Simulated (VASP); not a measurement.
# How strain moves the gap of InSb, part 2 of 2

How do the gap and the pressure of InSb answer to a change of volume or shape? All runs use LDA. Left out of this account: 1 further run (self-consistent run: a reference on another mesh). The start is a cell from a database of measured crystal structures.

VASP 6.6.1; LDA; plane waves and PAW (In_d, Sb).

Still holding for the runs below: Spin-orbit coupling is off here; with elements this heavy it splits and shifts levels by tenths of an eV or more.

So far, least gap on mesh and path (eV): step 5 (bands, sheared, principal strains -2.9, +0.5, +2.4 %) 0.0572.

### 7. Bands, volume times 0.92 (continued)

Electronic bands along the path, in eV, zero at the valence-band top; v1 is the highest filled band, c1 the lowest empty one:

```tsv
point	v4	v3	v2	v1	c1	c2	c3	c4
Γ	-11.34	0.00	0.00	0.00	0.12	2.89	2.89	2.89
0.47 of the way	-10.62	-3.56	-1.53	-1.53	1.49	2.62	5.23	5.23
X	-9.02	-6.36	-2.57	-2.57	1.10	1.19	8.54	8.54
0.53 of the way	-8.99	-6.29	-2.98	-2.91	2.13	2.23	6.54	6.68
W	-8.97	-6.23	-3.26	-3.14	3.72	3.93	4.31	4.84
0.47 of the way	-9.02	-6.21	-3.46	-2.68	2.41	3.82	5.34	5.62
K	-9.06	-6.20	-3.56	-2.19	1.47	3.74	6.46	6.62
0.47 of the way	-10.33	-4.45	-2.50	-0.80	2.07	3.96	4.04	4.51
Γ	-11.34	0.00	0.00	0.00	0.12	2.89	2.89	2.89
0.53 of the way	-10.65	-4.07	-0.75	-0.75	0.89	3.73	3.73	5.14
L	-9.74	-6.10	-1.15	-1.15	0.57	3.77	3.77	5.87
0.53 of the way	-9.46	-6.02	-2.94	-1.65	1.82	3.87	4.92	6.08
U	-9.06	-6.20	-3.56	-2.19	1.47	3.74	6.46	6.62
0.47 of the way	-9.03	-6.21	-3.48	-2.59	2.21	3.80	5.52	5.77
W	-8.97	-6.23	-3.26	-3.14	3.72	3.93	4.31	4.84
0.47 of the way	-9.38	-6.01	-3.11	-1.97	2.48	3.33	5.26	6.31
L	-9.74	-6.10	-1.15	-1.15	0.57	3.77	3.77	5.87
0.53 of the way	-9.46	-6.02	-2.94	-1.65	1.82	3.87	4.92	6.08
K	-9.06	-6.20	-3.56	-2.19	1.47	3.74	6.46	6.62
jump to U	-9.06	-6.20	-3.56	-2.19	1.47	3.74	6.46	6.62
0.47 of the way	-9.01	-6.32	-3.06	-2.46	1.24	2.09	7.53	7.73
X	-9.02	-6.36	-2.57	-2.57	1.10	1.19	8.54	8.54
```

Of the projections kept (In, Sb), the largest for each band there; the rest of the weight can lie on other orbitals:

```tsv
point	v4	v3	v2	v1	c1	c2	c3	c4
Γ	Sb 0.68	Sb 0.72	Sb 0.72	Sb 0.72	In 0.53	In 0.77	In 0.77	In 0.77
X	Sb 0.84	In 0.77	Sb 0.58	Sb 0.58	In 0.62	In 0.60	In 0.51	In 0.51
W	Sb 0.84	In 0.79	Sb 0.60	Sb 0.54	Sb 0.58	Sb 0.75	In 0.68	In 0.70
K	Sb 0.82	In 0.76	Sb 0.57	Sb 0.59	In 0.60	Sb 0.55	In 0.54	Sb 0.51
Γ	Sb 0.68	Sb 0.72	Sb 0.72	Sb 0.72	In 0.53	In 0.77	In 0.77	In 0.77
L	Sb 0.73	In 0.64	Sb 0.63	Sb 0.63	In 0.60	In 0.63	In 0.63	In 0.55
```

The gap is 0.12 eV, direct at Γ. The pressure is 3.98 GPa. The parabola predicted 3.91 GPa, -0.07 GPa off.

### 8. Bands, atoms displaced by up to 0.02 Å

The atoms are moved off their sites at random, as a crude picture of disorder.

The input, INCAR:

```
SYSTEM = InSb
PREC = Accurate
ENCUT = 400
EDIFF = 1E-06
NELM = 100
ISMEAR = -1
SIGMA = 0.05
LREAL = .FALSE.
ALGO = Normal
GGA = CA
NBANDS = 21
LORBIT = 11
LWAVE = .FALSE.
LCHARG = .FALSE.
KPAR = 2
```

The input, POSCAR:

```
InSb
1.0
    0.0000000000      3.2391000000      3.2391000000
    3.2391000000      0.0000000000      3.2391000000
    3.2391000000      3.2391000000      0.0000000000
In Sb
1 1
Direct
    0.0020240000      0.0034940000     -0.0005490000
    0.2537070000      0.2485580000      0.2454700000
```

The input, KPOINTS:

```
Automatic mesh
0
Gamma
10 10 10
0 0 0
```

The input, KPOINTS_OPT:

```
Line mode
16
Line-mode
Reciprocal
  0.00000000   0.00000000   0.00000000 GAMMA
  0.50000000   0.00000000   0.50000000 X

  0.50000000   0.00000000   0.50000000 X
  0.50000000   0.25000000   0.75000000 W

  0.50000000   0.25000000   0.75000000 W
  0.37500000   0.37500000   0.75000000 K

  0.37500000   0.37500000   0.75000000 K
  0.00000000   0.00000000   0.00000000 GAMMA

  0.00000000   0.00000000   0.00000000 GAMMA
  0.50000000   0.50000000   0.50000000 L

  0.50000000   0.50000000   0.50000000 L
  0.62500000   0.25000000   0.62500000 U

  0.62500000   0.25000000   0.62500000 U
  0.50000000   0.25000000   0.75000000 W

  0.50000000   0.25000000   0.75000000 W
  0.50000000   0.50000000   0.50000000 L

  0.50000000   0.50000000   0.50000000 L
  0.37500000   0.37500000   0.75000000 K

  0.62500000   0.25000000   0.62500000 U
  0.50000000   0.00000000   0.50000000 X
```

The projector-augmented-wave data sets are In_d and Sb (LDA family, release 64).

Run with:

```bash
mpirun -np 2 vasp_std
```

Run time: 4 min. Hardware: 2 MPI ranks of AMD EPYC 7R43, shared host; peak memory 1.4 GiB.

Numbers from this step:

- irreducible k-points: 504
- symmetry operations: 1
- free energy (TOTEN): -8.211 eV
- energy at zero smearing: -8.211 eV
- Fermi energy: 4.976 eV
- pressure: -0.5160 GPa
- metallic: yes

Electronic bands along the path, in eV, zero at the Fermi level; # counts the bands kept:

```tsv
point	#1	#2	#3	#4	#5	#6	#7	#8
Γ	-10.86	-0.45	-0.16	-0.07	-0.02	2.78	2.82	2.89
0.53 of the way	-10.03	-4.05	-1.63	-1.62	1.34	2.29	5.38	5.39
X	-8.88	-6.06	-2.36	-2.35	1.15	1.18	7.95	7.97
0.47 of the way	-8.86	-6.02	-2.66	-2.60	1.89	1.92	6.50	6.60
W	-8.84	-5.95	-2.97	-2.84	3.35	3.81	4.08	4.76
0.53 of the way	-8.88	-5.94	-3.17	-2.35	2.14	3.57	5.23	5.52
K	-8.91	-5.94	-3.24	-2.00	1.47	3.53	6.07	6.26
0.53 of the way	-10.16	-3.97	-1.96	-0.59	1.66	3.55	3.57	4.40
Γ	-10.86	-0.45	-0.16	-0.07	-0.02	2.78	2.82	2.89
0.53 of the way	-10.24	-4.04	-0.75	-0.69	0.69	3.57	3.65	4.75
L	-9.46	-5.84	-1.12	-1.06	0.39	3.66	3.75	5.88
0.47 of the way	-9.28	-5.80	-2.48	-1.46	1.62	3.53	4.55	6.03
U	-8.91	-5.94	-3.24	-2.01	1.46	3.53	6.07	6.27
0.47 of the way	-8.88	-5.94	-3.17	-2.36	2.13	3.57	5.23	5.52
W	-8.84	-5.95	-2.97	-2.84	3.35	3.81	4.08	4.76
0.53 of the way	-9.22	-5.79	-2.64	-1.67	2.03	3.25	4.86	6.07
L	-9.46	-5.84	-1.12	-1.06	0.39	3.66	3.75	5.88
0.47 of the way	-9.28	-5.80	-2.49	-1.45	1.62	3.54	4.54	6.02
K	-8.91	-5.94	-3.24	-2.00	1.47	3.53	6.07	6.26
jump to U	-8.91	-5.94	-3.24	-2.01	1.46	3.53	6.07	6.27
0.53 of the way	-8.87	-6.04	-2.71	-2.28	1.25	1.83	7.19	7.40
X	-8.88	-6.06	-2.36	-2.35	1.15	1.18	7.95	7.97
```

Of the projections kept (In, Sb), the largest for each band there; the rest of the weight can lie on other orbitals:

```tsv
point	#1	#2	#3	#4	#5	#6	#7	#8
Γ	Sb 0.70	In 0.56	Sb 0.72	Sb 0.74	Sb 0.76	In 0.79	In 0.78	In 0.76
X	Sb 0.87	In 0.79	Sb 0.60	Sb 0.60	In 0.61	In 0.60	In 0.52	In 0.52
W	Sb 0.87	In 0.80	Sb 0.62	Sb 0.56	Sb 0.59	Sb 0.70	In 0.68	In 0.72
K	Sb 0.86	In 0.78	Sb 0.58	Sb 0.61	In 0.60	Sb 0.55	In 0.57	In 0.52
Γ	Sb 0.70	In 0.56	Sb 0.72	Sb 0.74	Sb 0.76	In 0.79	In 0.78	In 0.76
L	Sb 0.78	In 0.67	Sb 0.65	Sb 0.65	In 0.61	In 0.64	In 0.64	Sb 0.51
```

Force by atom:

```tsv
atom	x (eV/Å)	y (eV/Å)	z (eV/Å)	size
In1	-0.196	-0.056	-0.076	0.217
Sb2	0.196	0.056	0.076	0.217
```

There is no gap at this level. The pressure is -0.52 GPa, and the symmetry operations fall from 24 to 1.

### 9. The runs together

| cell | mesh | pressure (GPa) | gap (eV) | direct gap (eV) |
| --- | --- | --- | --- | --- |
| cell as listed | 10×10×10 | -0.53 | none | - |
| volume times 1.04 | 10×10×10 | -2.11 | none | - |
| volume times 1.08 | 10×10×10 | -3.34 | none | - |
| sheared, principal strains -2.9, +0.5, +2.4 % | 10×10×10 | -0.53 | none or under 0.1 | - |
| volume times 0.96 | 10×10×10 | 1.47 | none | - |
| volume times 0.92 | 10×10×10 | 3.98 | 0.124 | 0.125 |
| atoms displaced by up to 0.02 Å | 10×10×10 | -0.52 | none | - |

### 10. Outcome

| Item | Value |
| --- | --- |
| gap, cell as listed | none |
| gap, volume times 1.04 | none |
| gap, volume times 1.08 | none |
| gap, sheared, principal strains -2.9, +0.5, +2.4 % | none or under 0.1 eV |
| gap, volume times 0.96 | none |
| gap, volume times 0.92 | 0.124 eV |
| gap, atoms displaced by up to 0.02 Å | none |
| bulk modulus at the listed volume, shape and positions held | 44.9 GPa |

In words: A gap is open at volume times 0.92 and closed, or narrower than the smearing, at the other volumes. The slope of pressure against ln V at the listed volume gives a bulk modulus of 44.9 GPa at fixed shape and positions. A cell with a path of its own may have its gap from unlike samples: sheared, principal strains -2.9, +0.5, +2.4 %. Spin-orbit coupling is left out, and with elements this heavy it would split and shift bands near the edges, and it can change the kind of a small gap.

[Lines on the potential files, build, host, timing and source positions are cut from VASP's logs without a mark.]

[Logs are printed without paths, hosts, clocks, repeated set-up lines and the standing remarks that a program may print on its own settings, such as how far it seeks lower states.]

[Hosts, paths, dates, database ids (printed as entryN), source tags and the programs' standing remarks are cut or masked in the printed files.]

[A measured line is paired with the nearest computed mode of its activity, which favours agreement.]

[In band tables of VASP the shares of atoms and orbitals are scaled to a sum of 1 inside the atoms' spheres.]
